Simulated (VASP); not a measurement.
# LiGa3 (I4/mmm) in VASP: notebook

LiGa3 is run at these levels: r2SCAN; tasks: single point.

Everything below comes from runs of VASP 6.6.1. Logs are shortened: lines on timing, memory, paths and dates and some standing lists are left out, and cuts for length are marked.

## 1. The cell of the first run

It takes space group I4/mmm (No. 139, tetragonal). Conventional cell: a = 3.978 Å, b = 3.978 Å, c = 8.144 Å, α = 90.00°, β = 90.00°, γ = 90.00°. Li (site symmetry 4/mmm) has 12 Ga at 2.81 to 2.85 Å within 3.7 Å. Within 3.7 Å of Ga (site symmetry -4m2) lie 8 Ga at 2.81 to 2.85 Å and 4 Li at 2.85 Å. Within 3.7 Å of Ga (site symmetry 4/mmm) lie 4 Li at 2.81 Å and 8 Ga at 2.85 Å.

## 2. Single point, r2SCAN

POSCAR reads:

```
LiGa3
1.0
   -1.9892000000      1.9892000000      4.0721120000
    1.9892000000     -1.9892000000      4.0721120000
    1.9892000000      1.9892000000     -4.0721120000
Li Ga
1 3
Direct
    0.0000000000      0.0000000000      0.0000000000
    0.7500000000      0.2500000000      0.5000000000
    0.2500000000      0.7500000000      0.5000000000
    0.5000000000      0.5000000000      0.0000000000
```

INCAR.step1 reads:

```
SYSTEM = LiGa3
PREC     = Accurate       ! precision mode
ENCUT    = 520            ! plane-wave cutoff, eV
ISMEAR   = -1             ! smearing method
SIGMA    = 0.05           ! smearing width, eV
LREAL    = .False.        ! projectors in reciprocal space
LASPH    = .True.         ! aspherical terms in the spheres
NELM     = 100            ! most SCF steps
NBANDS   = 29             ! bands
GGA      = PE             ! functional
ALGO     = Normal         ! electronic algorithm
EDIFF    = 1E-4           ! SCF threshold, eV
LWAVE    = .True.         ! write WAVECAR
LCHARG   = .False.        ! write CHGCAR
```

INCAR.step2 reads:

```
SYSTEM = LiGa3
PREC     = Accurate       ! precision mode
ENCUT    = 520            ! plane-wave cutoff, eV
EDIFF    = 1E-6           ! SCF threshold, eV
ISMEAR   = -1             ! smearing method
SIGMA    = 0.05           ! smearing width, eV
LREAL    = .False.        ! projectors in reciprocal space
LASPH    = .True.         ! aspherical terms in the spheres
NELM     = 100            ! most SCF steps
ALGO     = Normal         ! electronic algorithm
ISIF     = 2              ! what is computed and relaxed
LWAVE    = .False.        ! write WAVECAR
LCHARG   = .False.        ! write CHGCAR
METAGGA  = R2SCAN         ! meta-GGA
LMIXTAU  = .True.       
NBANDS   = 29             ! bands
ISTART   = 1
```

KPOINTS reads:

```
Automatic mesh
0
Gamma
  8 8 8
  0 0 0
```

Potentials or basis: VASP PAW PBE potentials, release 64 (Li_sv, Ga_d).

On the command line:

```sh
cat potpaw_PBE.64/Li_sv/POTCAR potpaw_PBE.64/Ga_d/POTCAR > POTCAR
cp INCAR.step1 INCAR
mpirun -np 1 vasp_std > vasp.out
cp INCAR.step2 INCAR
mpirun -np 1 vasp_std > vasp.out
```

OUTCAR:

```text
SYSTEM = LiGa3
   PREC = Accurate
   ENCUT = 520
   EDIFF = 1E-6
   ISMEAR = -1
   LREAL = .False.
   LASPH = .True.
   NELM = 100
   ISIF = 2
   METAGGA = R2SCAN
   ISTART = 1

 ion  position               nearest neighbor table
   1  0.000  0.000  0.000-
   2  0.750  0.250  0.500-   3 2.81   3 2.81   3 2.81   3 2.81   4 2.85   4 2.85   4 2.85   4 2.85

   3  0.250  0.750  0.500-   2 2.81   2 2.81   2 2.81   2 2.81   4 2.85   4 2.85   4 2.85   4 2.85

   4  0.500  0.500  0.000-   3 2.85   2 2.85   3 2.85   2 2.85   2 2.85   3 2.85   2 2.85   3 2.85

  LATTYP: Found a body centered tetragonal cell.
 ALAT       =     3.9784000000
 C/A-ratio  =     2.0471103961

  Lattice vectors:

 A1 = (  -1.9892000000,   1.9892000000,   4.0721120000)
 A2 = (   1.9892000000,  -1.9892000000,   4.0721120000)
 A3 = (   1.9892000000,   1.9892000000,  -4.0721120000)

Analysis of symmetry for initial positions (statically):
=====================================================================
 Subroutine PRICEL returns:
 Original cell was already a primitive cell.

 Routine SETGRP: Setting up the symmetry group for a
 body centered tetragonal supercell.

 Subroutine GETGRP returns: Found 16 space group operations
 (whereof 16 operations were pure point group operations)
 out of a pool of 16 trial point group operations.

The static configuration has the point symmetry D_4h.

Analysis of symmetry for dynamics (positions and initial velocities):
=====================================================================
 Subroutine PRICEL returns:
 Original cell was already a primitive cell.

 Routine SETGRP: Setting up the symmetry group for a
 body centered tetragonal supercell.

 Subroutine GETGRP returns: Found 16 space group operations
 (whereof 16 operations were pure point group operations)
 out of a pool of 16 trial point group operations.

The dynamic configuration has the point symmetry D_4h.

 Subroutine INISYM returns: Found 16 space group operations
 (whereof 16 operations are pure point group operations),
 and found     1 'primitive' translations

----------------------------------------------------------------------------------------

                                     Primitive cell

  volume of cell :      64.4520

  direct lattice vectors                    reciprocal lattice vectors
    -1.989200000  1.989200000  4.072112000     0.000000000  0.251357330  0.122786407
     1.989200000 -1.989200000  4.072112000     0.251357330  0.000000000  0.122786407
     1.989200000  1.989200000 -4.072112000     0.251357330  0.251357330  0.000000000

  length of vectors
     4.949336261  4.949336261  4.949336261     0.279744542  0.279744542  0.355472944

  position of ions in fractional coordinates (direct lattice)
     0.000000000  0.000000000  0.000000000
     0.750000000  0.250000000  0.500000000
     0.250000000  0.750000000  0.500000000
     0.500000000  0.500000000  0.000000000

  ion indices of the primitive-cell ions
   primitive index   ion index
                 1           1
                 2           2
                 3           3
                 4           4

----------------------------------------------------------------------------------------

 KPOINTS: Automatic mesh

Automatic generation of k-mesh.
 Grid dimensions read from file:
 generate k-points for:    8    8    8

 Generating k-lattice:

  Cartesian coordinates                     Fractional coordinates (reciprocal lattice)
     0.000000000  0.031419666  0.015348301     0.125000000  0.000000000  0.000000000
     0.031419666  0.000000000  0.015348301     0.000000000  0.125000000  0.000000000
     0.031419666  0.031419666  0.000000000     0.000000000  0.000000000  0.125000000

  Length of vectors
     0.034968068  0.034968068  0.044434118

  Shift w.r.t. Gamma in fractional coordinates (k-lattice)
     0.000000000  0.000000000  0.000000000

 Subroutine IBZKPT returns following result:
 ===========================================

 Found     59 irreducible k-points:

 Following reciprocal coordinates:
            Coordinates               Weight
  0.000000  0.000000  0.000000      1.000000
  0.125000 -0.000000  0.000000      8.000000
  0.250000 -0.000000  0.000000      8.000000
  0.375000 -0.000000  0.000000      8.000000
  0.500000 -0.000000  0.000000      4.000000
  0.125000  0.125000  0.000000      8.000000
[... 16 lines left out ...]
  0.250000  0.125000  0.125000     16.000000
  0.375000  0.125000  0.125000      8.000000
 [... further k-points ...]
   k-points           NKPTS =     59   k-points in BZ     NKDIM =     59   number of bands    NBANDS=     29
   number of dos      NEDOS =    301   number of ions     NIONS =      4
   total plane-waves  NPLWV =  64000
   dimension x,y,z NGX =    40 NGY =   40 NGZ =   40
   dimension x,y,z NGXF=    80 NGYF=   80 NGZF=   80
   ions per type =               1   3
   NGX,Y,Z   is equivalent  to a cutoff of  13.44, 13.44, 13.44 a.u.
   NGXF,Y,Z  is equivalent  to a cutoff of  26.87, 26.87, 26.87 a.u.
 SYSTEM =  LiGa3
   PREC   = accura    normal or accurate (medium, high low for compatibility)
   ISTART =      1    job   : 0-new  1-cont  2-samecut
   ICHARG =      0    charge: 1-file 2-atom 10-const
   ISPIN  =      1    spin polarized calculation?
   LNONCOLLINEAR =      F non collinear calculations
   LSORBIT =      F    spin-orbit coupling
   LASPH  =      T    aspherical Exc in radial PAW
   ENCUT  =  520.0 eV  38.22 Ry    6.18 a.u.   9.20  9.20  9.20*2*pi/ulx,y,z
   NELM   =    100;   NELMIN=  2; NELMDL=  0     # of ELM steps
   EDIFF  = 0.1E-05   stopping-criterion for ELM
   LREAL  =      F    real-space projection
   EDIFFG = 0.1E-04   stopping-criterion for IOM
   NSW    =      0    number of steps for IOM
   IBRION =     -1    ionic relax: 0-MD 1-quasi-New 2-CG
   NFREE  =      0    steps in history (QN), initial steepest desc. (CG)
   ISIF   =      2    stress and relaxation
   ISYM   =      2    0-nonsym 1-usesym 2-fastsym
   POTIM  = 0.5000    time-step for ionic-motion
   TEBEG  =    0.0;   TEEND  =   0.0 temperature during run
   PSTRESS=    0.0 pullay stress
   NELECT =      42.0000    total number of electrons
   NUPDOWN=      -1.0000    fix difference up-down
   EMIN   =  10.00;   EMAX   =-10.00  energy-range for DOS
   EFERMI =   0.00;   METHOD = LEGACY
   ISMEAR =    -1;   SIGMA  =   0.05  broadening in eV -4-tet -1-fermi 0-gaus
   EFERMI_NEDOS =   21; number of points for ismear=-14 and -15
   IALGO  =     38    algorithm
   IMIX   =      4    mixing-type and parameters
     AMIX     =   0.40;   BMIX     =  1.00
     AMIX_MAG =   1.60;   BMIX_MAG =  1.00
  volume/ion in A,a.u.               =      16.11       108.74
  Fermi-wavevector in a.u.,A,eV,Ry     =   1.419316  2.682118 27.408359  2.014458
  Thomas-Fermi vector in A             =   2.540349
   LORBIT       =      0    0 simple, 1 ext, 2 COOP (PROOUT), +10 PAW based schemes
   METAGGA = R2SCAN    functional components
   LHFCALC =     F    Hartree Fock is set to
   AEXX    =    0.0000 exact exchange contribution
   IVDW    =     0    specifies the selected vdW correction
   LEPSILON=     F    determine dielectric tensor
   LRPA    =     F    only Hartree local field effects (RPA)
 non-spin polarized calculation
  energy-cutoff  :      520.00
  volume of cell :       64.45
 maximum number of plane-waves:      1771
 NGX is ok and might be reduce to    40
   NGX = 19   NGY = 19   NGZ = 19

 number of electron      42.0000010 magnetization

 Free energy of the ion-electron system (eV)
  ---------------------------------------------------
  ext. energy  EPLUGINS =         0.00000000
  ---------------------------------------------------
  free energy    TOTEN  =       -37.34929518 eV

  energy without entropy =      -37.34231068  energy(sigma->0) =      -37.34580293

 E-fermi :   5.5446     XC(G=0): -11.8900

 val. band max:        5.5003884219   @ k =   0.1250   0.1250   0.0000
 cond. band min:       5.5978941421   @ k =  -0.2500   0.5000   0.1250
 fundamental gap:      0.0975057201
 Fermi energy:         5.5446178788

 k-point     1 :       0.0000    0.0000    0.0000
  band No.  band energies     occupation
      1     -42.7366      2.00000
      2     -10.1714      2.00000
      3     -10.0881      2.00000
      4     -10.0619      2.00000
      5      -9.9737      2.00000
      6      -9.9737      2.00000
[... 21 lines left out ...]
     28      13.0098      0.00000
     29      13.0098      0.00000

 k-point     2 :       0.1250   -0.0000    0.0000
  band No.  band energies     occupation
      1     -42.7366      2.00000
      2     -10.1533      2.00000
      3     -10.0815      2.00000
      4     -10.0479      2.00000
      5     -10.0056      2.00000
      6      -9.9965      2.00000
[... 21 lines left out ...]
     28      11.8429      0.00000
     29      13.2029      0.00000

 k-point     3 :       0.2500   -0.0000    0.0000
  band No.  band energies     occupation
      1     -42.7364      2.00000
      2     -10.1016      2.00000
      3     -10.0691      2.00000
      4     -10.0355      2.00000
      5     -10.0104      2.00000
      6      -9.9912      2.00000
[... 21 lines left out ...]
     28      12.4047      0.00000
     29      14.4267      0.00000

 k-point     4 :       0.3750   -0.0000    0.0000
  band No.  band energies     occupation
      1     -42.7363      2.00000
      2     -10.0587      2.00000
      3     -10.0570      2.00000
      4     -10.0202      2.00000
      5      -9.9636      2.00000
      6      -9.9553      2.00000
[... 597 lines left out ...]
     28      13.9465      0.00000
     29      14.8164      0.00000

 k-point    23 :       0.2500    0.1250    0.1250
  band No.  band energies     occupation
      1     -42.7361      2.00000
      2     -10.0679      2.00000
      3     -10.0608      2.00000
      4     -10.0098      2.00000
      5      -9.9671      2.00000
      6      -9.9637      2.00000
[... 21 lines left out ...]
     28      15.0789      0.00000
     29      15.4620      0.00000

 k-point    24 :       0.3750    0.1250    0.1250
  band No.  band energies     occupation
      1     -42.7361      2.00000
      2     -10.0571      2.00000
      3     -10.0378      2.00000
      4     -10.0112      2.00000
      5     -10.0070      2.00000
      6      -9.9579      2.00000
[... 21 lines left out ...]
     28      13.7858      0.00000
     29      16.4866      0.00000

 [... further k-points ...]

------------------------ aborting loop because EDIFF is reached ----------------------------------------

  FORCE on cell =-STRESS in cart. coord.  units (eV):
  Direction    XX          YY          ZZ          XY          YZ          ZX
  --------------------------------------------------------------------------------------
  -------------------------------------------------------------------------------------
  Total        0.0227539      0.0227539      0.1351036      0.0000000      0.0000000      0.0000000
  in kB        0.5656266      0.5656266      3.3584666      0.0000000      0.0000000      0.0000000
  external PRESSURE =       1.4965732 kB  Pullay stress =       0.0000000 kB

 VOLUME and BASIS-vectors are now :
 -----------------------------------------------------------------------------
  energy-cutoff  :      520.00
  volume of cell :       64.45
      direct lattice vectors                 reciprocal lattice vectors
    -1.989200000  1.989200000  4.072112000     0.000000000  0.251357330  0.122786407
     1.989200000 -1.989200000  4.072112000     0.251357330  0.000000000  0.122786407
     1.989200000  1.989200000 -4.072112000     0.251357330  0.251357330  0.000000000

 POSITION                                       TOTAL-FORCE (eV/Angst)
 -----------------------------------------------------------------------------------
      0.00000      0.00000      0.00000         0.000000      0.000000     -0.000000
      0.00000      1.98920      2.03606        -0.000000      0.000000      0.000000
      1.98920      0.00000      2.03606        -0.000000     -0.000000      0.000000
      0.00000      0.00000      4.07211         0.000000      0.000000     -0.000000
 -----------------------------------------------------------------------------------
    total drift:                               -0.000000     -0.000000      0.000000

  FREE ENERGIE OF THE ION-ELECTRON SYSTEM (eV)
  ---------------------------------------------------
  free  energy   TOTEN  =       -37.3492951808 eV

  energy  without entropy=      -37.3423106775  energy(sigma->0) =      -37.34580293
```

Wall time 11 min (1 thread of Intel Xeon Platinum 8259CL at 2.50GHz (Skylake/Cascade Lake), shared host); peak memory 0.3 GiB.

Results:

- Free energy: -37.3493 eV
- Band gap on the k mesh: zero (bands 21 and 22 overlap by 3.59 eV)

Caveat: the cutoff is under 1.25 times the usual one of these potentials, so pressure, stress and relaxed cells hold a basis-set (Pulay) error; the PAW data sets were made with another functional, which shifts forces and pressure a little.

## 3. Single point, r2SCAN

POSCAR is that of step 2.

INCAR.step1 reads:

```
ALGO     = Normal         # electronic algorithm
EDIFF    = 1E-4           # SCF threshold, eV
ENCUT    = 520            # plane-wave cutoff, eV
GGA      = PE             # functional
ISMEAR   = -1             # smearing method
LASPH    = True           # aspherical terms in the spheres
LCHARG   = False          # write CHGCAR
LREAL    = False          # projectors in reciprocal space
LWAVE    = True           # write WAVECAR
NBANDS   = 29             # bands
NELM     = 100            # most SCF steps
PREC     = Accurate       # precision mode
SIGMA    = 0.05           # smearing width, eV
```

INCAR.step2 reads:

```
ALGO     = Normal         # electronic algorithm
EDIFF    = 1E-6           # SCF threshold, eV
ENCUT    = 520            # plane-wave cutoff, eV
ISIF     = 2              # what is computed and relaxed
ISMEAR   = -1             # smearing method
ISTART   = 1            
LASPH    = True           # aspherical terms in the spheres
LCHARG   = False          # write CHGCAR
LMIXTAU  = True         
LREAL    = False          # projectors in reciprocal space
LWAVE    = False          # write WAVECAR
METAGGA  = R2SCAN         # meta-GGA
NBANDS   = 29             # bands
NELM     = 100            # most SCF steps
PREC     = Accurate       # precision mode
SIGMA    = 0.05           # smearing width, eV
```

KPOINTS reads:

```
k-points
0
Gamma
  8 8 8
```

Potentials or basis: VASP PAW PBE potentials, release 64 (Li_sv, Ga_d).

On the command line:

```sh
cat potpaw_PBE.64/Li_sv/POTCAR potpaw_PBE.64/Ga_d/POTCAR > POTCAR
cp INCAR.step1 INCAR
mpirun -np 1 vasp_std > vasp.out
cp INCAR.step2 INCAR
mpirun -np 1 vasp_std > vasp.out
```

Run time: 15 min. Hardware: 1 thread of Intel Xeon Platinum 8259CL at 2.50GHz (Skylake/Cascade Lake), shared host; peak memory 0.3 GiB.

Results (log left out):

```yaml
Free_energy: -37.3493 eV
Band_gap_on_the_k_mesh: zero (bands 21 and 22 overlap by 3.59 eV)
```

Levels at points of the mesh, in eV from the Fermi level:
| k point | band 17 | band 18 | band 19 | band 20 | band 21 | band 22 | band 23 | band 24 | band 25 | band 26 |
| --- | --- | --- | --- | --- | --- | --- | --- | --- | --- | --- |
| (0.00, 0.00, 0.00) | -11.52 | -2.55 | -1.59 | -0.22 | -0.18 | -0.18 | 1.29 | 1.29 | 2.15 | 3.08 |
| (0.50, 0.00, 0.00) | -9.05 | -7.96 | -3.75 | -2.62 | 0.70 | 1.84 | 2.18 | 3.54 | 5.81 | 5.86 |
| (0.50, 0.50, 0.00) | -6.87 | -6.72 | -5.03 | -4.32 | -3.63 | -1.12 | 2.54 | 3.60 | 3.71 | 6.56 |
| (0.50, 0.50, 0.50) | -9.89 | -8.29 | -2.17 | -2.17 | -1.44 | 2.36 | 6.27 | 6.60 | 6.60 | 7.08 |

Caveat: the cutoff is under 1.25 times the usual one of these potentials, so pressure, stress and relaxed cells hold a basis-set (Pulay) error; the PAW data sets were made with another functional, which shifts forces and pressure a little.
